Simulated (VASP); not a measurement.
# Cs2AgSbBr6 (Fm-3m) in VASP: further runs

Runs on Cs2AgSbBr6. Level: PBEsol. Tasks: single point.

Everything below comes from runs of VASP 6.6.1. Logs are shortened: lines on timing, memory, paths and dates and some standing lists are left out, and cuts for length are marked.

### 1 The cell of the first run

Symmetry: Fm-3m, No. 225, cubic system. The conventional cell has a = 11.299 Å, b = 11.299 Å, c = 11.299 Å, α = 90.00°, β = 90.00°, γ = 90.00°. Cs (site symmetry -43m) has 12 Br at 3.99 Å and 4 Ag at 4.89 Å and 4 Sb at 4.89 Å within 5.2 Å. Within 3.7 Å of Ag (site symmetry m-3m) lie 6 Br at 2.83 Å. Within 3.7 Å of Sb (site symmetry m-3m) lie 6 Br at 2.82 Å. Br (site symmetry 4mm) has 1 Sb at 2.82 Å and 1 Ag at 2.83 Å within 3.7 Å.

### 2 Single point, PBEsol (36.07 Å³/atom)

The input, INCAR:

```
SYSTEM = Cs2AgSbBr6
PREC     = Accurate       ! precision mode
ENCUT    = 520            ! plane-wave cutoff, eV
EDIFF    = 1E-6           ! SCF threshold, eV
ISMEAR   = 0              ! smearing method
SIGMA    = 0.02           ! smearing width, eV
LREAL    = .FALSE.        ! projectors in reciprocal space
LASPH    = .TRUE.         ! aspherical terms in the spheres
NELM     = 100            ! most SCF steps
ALGO     = Normal         ! electronic algorithm
ISIF     = 2              ! what is computed and relaxed
LWAVE    = .FALSE.        ! write WAVECAR
LCHARG   = .FALSE.        ! write CHGCAR
GGA      = PS             ! functional
NBANDS   = 49             ! bands
```

The input, KPOINTS:

```
regular mesh
0
G
  4 4 4
  0 0 0
```

The input, POSCAR:

```
Cs2AgSbBr6
1.0
    0.0000000000      5.6496840793      5.6496840793
    5.6496840793      0.0000000000      5.6496840793
    5.6496840793      5.6496840793      0.0000000000
Cs Ag Sb Br
2 1 1 6
Direct
    0.7500000000      0.7500000000      0.7500000000
    0.2500000000      0.2500000000      0.2500000000
    0.5000000000      0.5000000000      0.5000000000
    0.0000000000      0.0000000000      0.0000000000
    0.7501812245      0.2498187755      0.2498187755
    0.2498187755      0.2498187755      0.7501812245
    0.2498187755      0.7501812245      0.7501812245
    0.2498187755      0.7501812245      0.2498187755
    0.7501812245      0.2498187755      0.7501812245
    0.7501812245      0.7501812245      0.2498187755
```

Potentials or basis: VASP PAW PBE potentials, release 64 (Cs_sv, Ag, Sb, Br).

Run with:

```
> cat potpaw_PBE.64/Cs_sv/POTCAR potpaw_PBE.64/Ag/POTCAR potpaw_PBE.64/Sb/POTCAR potpaw_PBE.64/Br/POTCAR > POTCAR
> mpirun -np 1 vasp_std > vasp.out
```

OUTCAR:

```text
SYSTEM = Cs2AgSbBr6
   PREC = Accurate
   ENCUT = 520
   EDIFF = 1E-6
   ISMEAR = 0
   LREAL = .FALSE.
   LASPH = .TRUE.
   NELM = 100
   ISIF = 2
   GGA = PS

 ion  position               nearest neighbor table
   1  0.750  0.750  0.750-
   2  0.250  0.250  0.250-
   3  0.500  0.500  0.500-   5 2.83   6 2.83   7 2.83   8 2.83   9 2.83  10 2.83
   4  0.000  0.000  0.000-   5 2.82   6 2.82   7 2.82   8 2.82   9 2.82  10 2.82
   5  0.750  0.250  0.250-   4 2.82   3 2.83
   6  0.250  0.250  0.750-   4 2.82   3 2.83
   7  0.250  0.750  0.750-   4 2.82   3 2.83
   8  0.250  0.750  0.250-   4 2.82   3 2.83
   9  0.750  0.250  0.750-   4 2.82   3 2.83
  10  0.750  0.750  0.250-   4 2.82   3 2.83

  LATTYP: Found a face centered cubic cell.
 ALAT       =    11.2993681586

  Lattice vectors:

 A1 = (   0.0000000000,   5.6496840793,   5.6496840793)
 A2 = (   5.6496840793,   0.0000000000,   5.6496840793)
 A3 = (   5.6496840793,   5.6496840793,   0.0000000000)

Analysis of symmetry for initial positions (statically):
=====================================================================
 Subroutine PRICEL returns:
 Original cell was already a primitive cell.

 Routine SETGRP: Setting up the symmetry group for a
 face centered cubic supercell.

 Subroutine GETGRP returns: Found 48 space group operations
 (whereof 48 operations were pure point group operations)
 out of a pool of 48 trial point group operations.

The static configuration has the point symmetry O_h .

Analysis of symmetry for dynamics (positions and initial velocities):
=====================================================================
 Subroutine PRICEL returns:
 Original cell was already a primitive cell.

 Routine SETGRP: Setting up the symmetry group for a
 face centered cubic supercell.

 Subroutine GETGRP returns: Found 48 space group operations
 (whereof 48 operations were pure point group operations)
 out of a pool of 48 trial point group operations.

The dynamic configuration has the point symmetry O_h .

 Subroutine INISYM returns: Found 48 space group operations
 (whereof 48 operations are pure point group operations),
 and found     1 'primitive' translations

----------------------------------------------------------------------------------------
[... 97 lines left out ...]
   NFREE  =      0    steps in history (QN), initial steepest desc. (CG)
   ISIF   =      2    stress and relaxation
   ISYM   =      2    0-nonsym 1-usesym 2-fastsym
   POTIM  = 0.5000    time-step for ionic-motion
   TEBEG  =    0.0;   TEEND  =   0.0 temperature during run
   PSTRESS=    0.0 pullay stress
   NELECT =      76.0000    total number of electrons
   NUPDOWN=      -1.0000    fix difference up-down
   EMIN   =  10.00;   EMAX   =-10.00  energy-range for DOS
   EFERMI =   0.00;   METHOD = LEGACY
   ISMEAR =     0;   SIGMA  =   0.02  broadening in eV -4-tet -1-fermi 0-gaus
   EFERMI_NEDOS =   21; number of points for ismear=-14 and -15
   IALGO  =     38    algorithm
   IMIX   =      4    mixing-type and parameters
     AMIX     =   0.40;   BMIX     =  1.00
     AMIX_MAG =   1.60;   BMIX_MAG =  1.00
  volume/ion in A,a.u.               =      36.07       243.39
  Fermi-wavevector in a.u.,A,eV,Ry     =   0.974193  1.840959 12.912648  0.949053
  Thomas-Fermi vector in A             =   2.104634
   LORBIT       =      0    0 simple, 1 ext, 2 COOP (PROOUT), +10 PAW based schemes
   GGA     = PS    functional components
   LHFCALC =     F    Hartree Fock is set to
   AEXX    =    0.0000 exact exchange contribution
   IVDW    =     0    specifies the selected vdW correction
   LEPSILON=     F    determine dielectric tensor
   LRPA    =     F    only Hartree local field effects (RPA)
 non-spin polarized calculation
 Gauss-broadening in eV      SIGMA  =   0.02
  energy-cutoff  :      520.00
  volume of cell :      360.66
 maximum number of plane-waves:      9756
   NGX = 29   NGY = 29   NGZ = 29

 number of electron      76.0000012 magnetization

 Free energy of the ion-electron system (eV)
  ---------------------------------------------------
  ext. energy  EPLUGINS =         0.00000000
  ---------------------------------------------------
  free energy    TOTEN  =       -31.57701616 eV

  energy without entropy =      -31.57701616  energy(sigma->0) =      -31.57701616

 E-fermi :   1.3437     XC(G=0):  -8.2185

 val. band max:        1.2247094540   @ k =   0.5000   0.5000   0.0000
 cond. band min:       1.9824911835   @ k =   0.5000   0.0000   0.0000
 fundamental gap:      0.7577817296
 Fermi energy:         1.3437466379

 k-point     1 :       0.0000    0.0000    0.0000
  band No.  band energies     occupation
      1     -19.6563      2.00000
      2     -19.6503      2.00000
      3     -13.5745      2.00000
      4     -13.0795      2.00000
      5     -13.0795      2.00000
      6     -13.0795      2.00000
[... 405 lines left out ...]
     48       7.0412      0.00000
     49       7.3980      0.00000

------------------------ aborting loop because EDIFF is reached ----------------------------------------

  FORCE on cell =-STRESS in cart. coord.  units (eV):
  Direction    XX          YY          ZZ          XY          YZ          ZX
  --------------------------------------------------------------------------------------
  -------------------------------------------------------------------------------------
  Total       -3.0571855     -3.0571855     -3.0571855      0.0000000      0.0000000     -0.0000000
  in kB      -13.5809416    -13.5809416    -13.5809416      0.0000000      0.0000000     -0.0000000
  external PRESSURE =     -13.5809416 kB  Pullay stress =       0.0000000 kB

 VOLUME and BASIS-vectors are now :
 -----------------------------------------------------------------------------
  energy-cutoff  :      520.00
  volume of cell :      360.66
      direct lattice vectors                 reciprocal lattice vectors
     0.000000000  5.649684079  5.649684079    -0.088500524  0.088500524  0.088500524
     5.649684079  0.000000000  5.649684079     0.088500524 -0.088500524  0.088500524
     5.649684079  5.649684079  0.000000000     0.088500524  0.088500524 -0.088500524

 POSITION                                       TOTAL-FORCE (eV/Angst)
 -----------------------------------------------------------------------------------
      8.47453      8.47453      8.47453        -0.000000     -0.000000     -0.000000
      2.82484      2.82484      2.82484        -0.000000      0.000000      0.000000
      5.64968      5.64968      5.64968        -0.000000      0.000000      0.000000
      0.00000      0.00000      0.00000        -0.000000      0.000000      0.000000
      2.82279      5.64968      5.64968        -0.007554      0.000000      0.000000
      5.64968      5.64968      2.82279        -0.000000      0.000000     -0.007554
      8.47657      5.64968      5.64968         0.007554      0.000000      0.000000
      5.64968      2.82279      5.64968        -0.000000     -0.007554      0.000000
      5.64968      8.47657      5.64968        -0.000000      0.007554      0.000000
      5.64968      5.64968      8.47657        -0.000000      0.000000      0.007554
 -----------------------------------------------------------------------------------
    total drift:                               -0.000000     -0.000000     -0.000000

  FREE ENERGIE OF THE ION-ELECTRON SYSTEM (eV)
  ---------------------------------------------------
  free  energy   TOTEN  =       -31.5770161553 eV

  energy  without entropy=      -31.5770161553  energy(sigma->0) =      -31.57701616
```

stdout:

```text
POSCAR found type information on POSCAR CsAgSbBr
 POSCAR found :  4 types and      10 ions
 scaLAPACK will be used
 -----------------------------------------------------------------------------
|                                                                             |
|                                                                             |
|     You enforced a specific xc type in the INCAR file but a different       |
|     I HOPE YOU KNOW WHAT YOU ARE DOING!                                     |
|                                                                             |
 -----------------------------------------------------------------------------

 LDA part: xc-table for (Slater+PW92), standard interpolation
 POSCAR, INCAR and KPOINTS ok, starting setup
 FFT: planning ... GRIDC
 FFT: planning ... GRID_SOFT
 FFT: planning ... GRID
 WAVECAR not read
 entering main loop
```

Wall time 5.9 min (1 thread of Intel Xeon 8259CL, shared host); peak memory 0.55 GiB.

What came out:

```
Free energy            : -31.5770 eV
Pressure               : -1.4 GPa
Largest force          : 0.008 eV/Å
Band gap on the k mesh : 0.76 eV (least direct gap 1.95 eV)
```

Forces on the atoms (eV/Å):
```
Cs   0.000  0.000  0.000
Cs   0.000  0.000  0.000
Ag   0.000  0.000  0.000
Sb   0.000  0.000  0.000
Br  -0.008  0.000  0.000
Br   0.000  0.000 -0.008
Br   0.008  0.000  0.000
Br   0.000 -0.008  0.000
Br   0.000  0.008  0.000
Br   0.000  0.000  0.008
```

Caveat: semilocal functionals underestimate gaps, and a narrow one can read as zero; the PAW data sets were made with another functional, which shifts forces and pressure a little; spin-orbit coupling is left out, which moves the levels of the heavy elements. A k mesh can miss the band edges.

### 3 Single point, PBEsol (29.94 Å³/atom)

This run uses another cell than the first one, of 29.94 Å³/atom.

The input, INCAR:

```
  ALGO = Normal
  EDIFF = 1E-6
  ENCUT = 520
  GGA = PS
  ISIF = 2
  ISMEAR = 0
  LASPH = True
  LCHARG = True
  LELF = True
  LREAL = False
  LVHAR = True
  LWAVE = False
  NBANDS = 49
  NELM = 100
  PREC = Accurate
  SIGMA = 0.02
```

The input, KPOINTS:

```
k-points
0
Gamma
  4 4 4
```

The input, POSCAR:

```
Cs2AgSbBr6
1.0
    0.0000000000      5.3098603684      5.3098603684
    5.3098603684      0.0000000000      5.3098603684
    5.3098603684      5.3098603684      0.0000000000
Cs Ag Sb Br
2 1 1 6
Direct
    0.7500000000      0.7500000000      0.7500000000
    0.2500000000      0.2500000000      0.2500000000
    0.5000000000      0.5000000000      0.5000000000
    0.0000000000      0.0000000000      0.0000000000
    0.7463627497      0.2536372503      0.2536372503
    0.2536372503      0.2536372503      0.7463627497
    0.2536372503      0.7463627497      0.7463627497
    0.2536372503      0.7463627497      0.2536372503
    0.7463627497      0.2536372503      0.7463627497
    0.7463627497      0.7463627497      0.2536372503
```

Potentials or basis: VASP PAW PBE potentials, release 64 (Cs_sv, Ag, Sb, Br).

Run with:

```
> cat potpaw_PBE.64/Cs_sv/POTCAR potpaw_PBE.64/Ag/POTCAR potpaw_PBE.64/Sb/POTCAR potpaw_PBE.64/Br/POTCAR > POTCAR
> mpirun -np 1 vasp_std > vasp.out
```

It took 4.8 min on 1 thread of AMD EPYC 7R13, shared host; peak memory 0.45 GiB.

It converged, with:

* Free energy: -31.1094 eV
* Pressure: 5.0 GPa
* Band gap on the k mesh: 0.33 eV (least direct gap 1.89 eV)

Forces on the atoms (eV/Å):
```
Cs   0.000  0.000  0.000
Cs   0.000  0.000  0.000
Ag   0.000  0.000  0.000
Sb   0.000  0.000  0.000
Br   0.003  0.000  0.000
Br   0.000  0.000  0.003
Br  -0.003  0.000  0.000
Br   0.000  0.003  0.000
Br   0.000 -0.003  0.000
Br   0.000  0.000 -0.003
```

Levels at points of the mesh, in eV from the valence-band top:
```
           k point  band 34  band 35  band 36  band 37  band 38  band 39  band 40  band 41  band 42  band 43
(0.00, 0.00, 0.00)    -2.17    -2.17    -2.17    -1.37    -1.37     1.30     1.30     1.30     2.87     3.19
(0.50, 0.00, 0.00)    -2.60    -2.60    -2.14    -2.14    -1.82     0.33     3.23     3.23     4.16     4.21
(0.50, 0.50, 0.00)    -2.62    -2.62    -2.20    -1.38     0.00     1.95     1.95     2.38     4.26     4.57
```

Caveat: the cell stands under pressure; semilocal functionals underestimate gaps, and a narrow one can read as zero; the PAW data sets were made with another functional, which shifts forces and pressure a little; spin-orbit coupling is left out, which moves the levels of the heavy elements. A k mesh can miss the band edges.

### 4 Single point, PBEsol (30.96 Å³/atom)

This run uses another cell than the first one, of 30.96 Å³/atom.

The input, INCAR:

```
PREC = Accurate
ENCUT = 520
EDIFF = 1E-6
ISMEAR = 0
SIGMA = 0.02
LREAL = F
LASPH = T
NELM = 80
ALGO = Normal
ISIF = 2
LWAVE = F
LCHARG = F
GGA = PS
NBANDS = 49
```

The input, KPOINTS:

```
Automatic mesh
0
Gamma
  4 4 4
```

The input, POSCAR:

```
Cs2AgSbBr6
1.0
    0.0000000000      5.3695267149      5.3695267149
    5.3695267149      0.0000000000      5.3695267149
    5.3695267149      5.3695267149      0.0000000000
Cs Ag Sb Br
2 1 1 6
Direct
    0.7500000000      0.7500000000      0.7500000000
    0.2500000000      0.2500000000      0.2500000000
    0.5000000000      0.5000000000      0.5000000000
    0.0000000000      0.0000000000      0.0000000000
    0.7467830721      0.2532169279      0.2532169279
    0.2532169279      0.2532169279      0.7467830721
    0.2532169279      0.7467830721      0.7467830721
    0.2532169279      0.7467830721      0.2532169279
    0.7467830721      0.2532169279      0.7467830721
    0.7467830721      0.7467830721      0.2532169279
```

Potentials or basis: VASP PAW PBE potentials, release 64 (Cs_sv, Ag, Sb, Br).

Run with:

```
> cat potpaw_PBE.64/Cs_sv/POTCAR potpaw_PBE.64/Ag/POTCAR potpaw_PBE.64/Sb/POTCAR potpaw_PBE.64/Br/POTCAR > POTCAR
> mpirun -np 1 vasp_std > vasp.out
```

OUTCAR:

```text
PREC = Accurate
   ENCUT = 520
   EDIFF = 1E-6
   ISMEAR = 0
   LREAL = F
   LASPH = T
   NELM = 80
   ISIF = 2
   GGA = PS

 ion  position               nearest neighbor table
   1  0.750  0.750  0.750-
   2  0.250  0.250  0.250-
   3  0.500  0.500  0.500-   5 2.65   6 2.65   7 2.65   8 2.65   9 2.65  10 2.65
   4  0.000  0.000  0.000-   5 2.72   6 2.72   7 2.72   8 2.72   9 2.72  10 2.72
   5  0.747  0.253  0.253-   3 2.65   4 2.72
   6  0.253  0.253  0.747-   3 2.65   4 2.72
   7  0.253  0.747  0.747-   3 2.65   4 2.72
   8  0.253  0.747  0.253-   3 2.65   4 2.72
[... 616 lines left out ...]
  external PRESSURE =      33.5515361 kB  Pullay stress =       0.0000000 kB

 VOLUME and BASIS-vectors are now :
 -----------------------------------------------------------------------------
  energy-cutoff  :      520.00
  volume of cell :      309.63
      direct lattice vectors                 reciprocal lattice vectors
     0.000000000  5.369526715  5.369526715    -0.093118077  0.093118077  0.093118077
     5.369526715  0.000000000  5.369526715     0.093118077 -0.093118077  0.093118077
     5.369526715  5.369526715  0.000000000     0.093118077  0.093118077 -0.093118077

 POSITION                                       TOTAL-FORCE (eV/Angst)
 -----------------------------------------------------------------------------------
      8.05429      8.05429      8.05429         0.000000     -0.000000      0.000000
      2.68476      2.68476      2.68476         0.000000     -0.000000      0.000000
      5.36953      5.36953      5.36953         0.000000     -0.000000      0.000000
      0.00000      0.00000      0.00000         0.000000     -0.000000      0.000000
      2.71931      5.36953      5.36953         0.000848     -0.000000      0.000000
      5.36953      5.36953      2.71931         0.000000     -0.000000      0.000848
      8.01974      5.36953      5.36953        -0.000848     -0.000000      0.000000
      5.36953      2.71931      5.36953         0.000000      0.000848      0.000000
      5.36953      8.01974      5.36953         0.000000     -0.000848      0.000000
      5.36953      5.36953      8.01974         0.000000     -0.000000     -0.000848
 -----------------------------------------------------------------------------------
    total drift:                                0.000000      0.000000      0.000000

  FREE ENERGIE OF THE ION-ELECTRON SYSTEM (eV)
  ---------------------------------------------------
  free  energy   TOTEN  =       -31.3741477013 eV

  energy  without entropy=      -31.3741477013  energy(sigma->0) =      -31.37414770
```

stdout:

```text
POSCAR found type information on POSCAR CsAgSbBr
 POSCAR found :  4 types and      10 ions
 scaLAPACK will be used
 -----------------------------------------------------------------------------
|                                                                             |
|                                                                             |
|     You enforced a specific xc type in the INCAR file but a different       |
|     I HOPE YOU KNOW WHAT YOU ARE DOING!                                     |
|                                                                             |
 -----------------------------------------------------------------------------

 LDA part: xc-table for (Slater+PW92), standard interpolation
 POSCAR, INCAR and KPOINTS ok, starting setup
 FFT: planning ... GRIDC
 FFT: planning ... GRID_SOFT
 FFT: planning ... GRID
 WAVECAR not read
 entering main loop
```

It took 4.9 min on 1 thread of AMD EPYC 7R13, shared host; peak memory 0.48 GiB.

What came out:

| Item | Value |
| --- | --- |
| Free energy | -31.3741 eV |
| Pressure | 3.4 GPa |
| Band gap on the k mesh | 0.41 eV (least direct gap 1.90 eV) |

Caveat: the cell stands under pressure; semilocal functionals underestimate gaps, and a narrow one can read as zero; the PAW data sets were made with another functional, which shifts forces and pressure a little; spin-orbit coupling is left out, which moves the levels of the heavy elements. A k mesh can miss the band edges.

### 5 Summary

| cell | gap on the mesh (eV) | pressure (GPa) |
| --- | --- | --- |
| a = 7.990 Å, angles 60.0°, 10 atoms, atomic positions A | 0.76 | -1.4 |
| a = 7.509 Å, angles 60.0°, 10 atoms, atomic positions B | 0.33 | 5.0 |
| a = 7.594 Å, angles 60.0°, 10 atoms, atomic positions C | 0.41 | 3.4 |

Alike in all rows: task single point; level PBEsol; potentials or basis VASP PAW PBE potentials, release 64 (Cs_sv, Ag, Sb, Br); no spin polarisation; k mesh 4 × 4 × 4; cutoff (eV) 520; smearing gaussian 0.02 eV.

Caveats: semilocal functionals underestimate gaps, and a narrow one can read as zero; the PAW data sets were made with another functional, which shifts forces and pressure a little; spin-orbit coupling is left out, which moves the levels of the heavy elements; the cell stands under pressure (at least some runs).

Absolute energies hang on the potentials; compare differences alone.
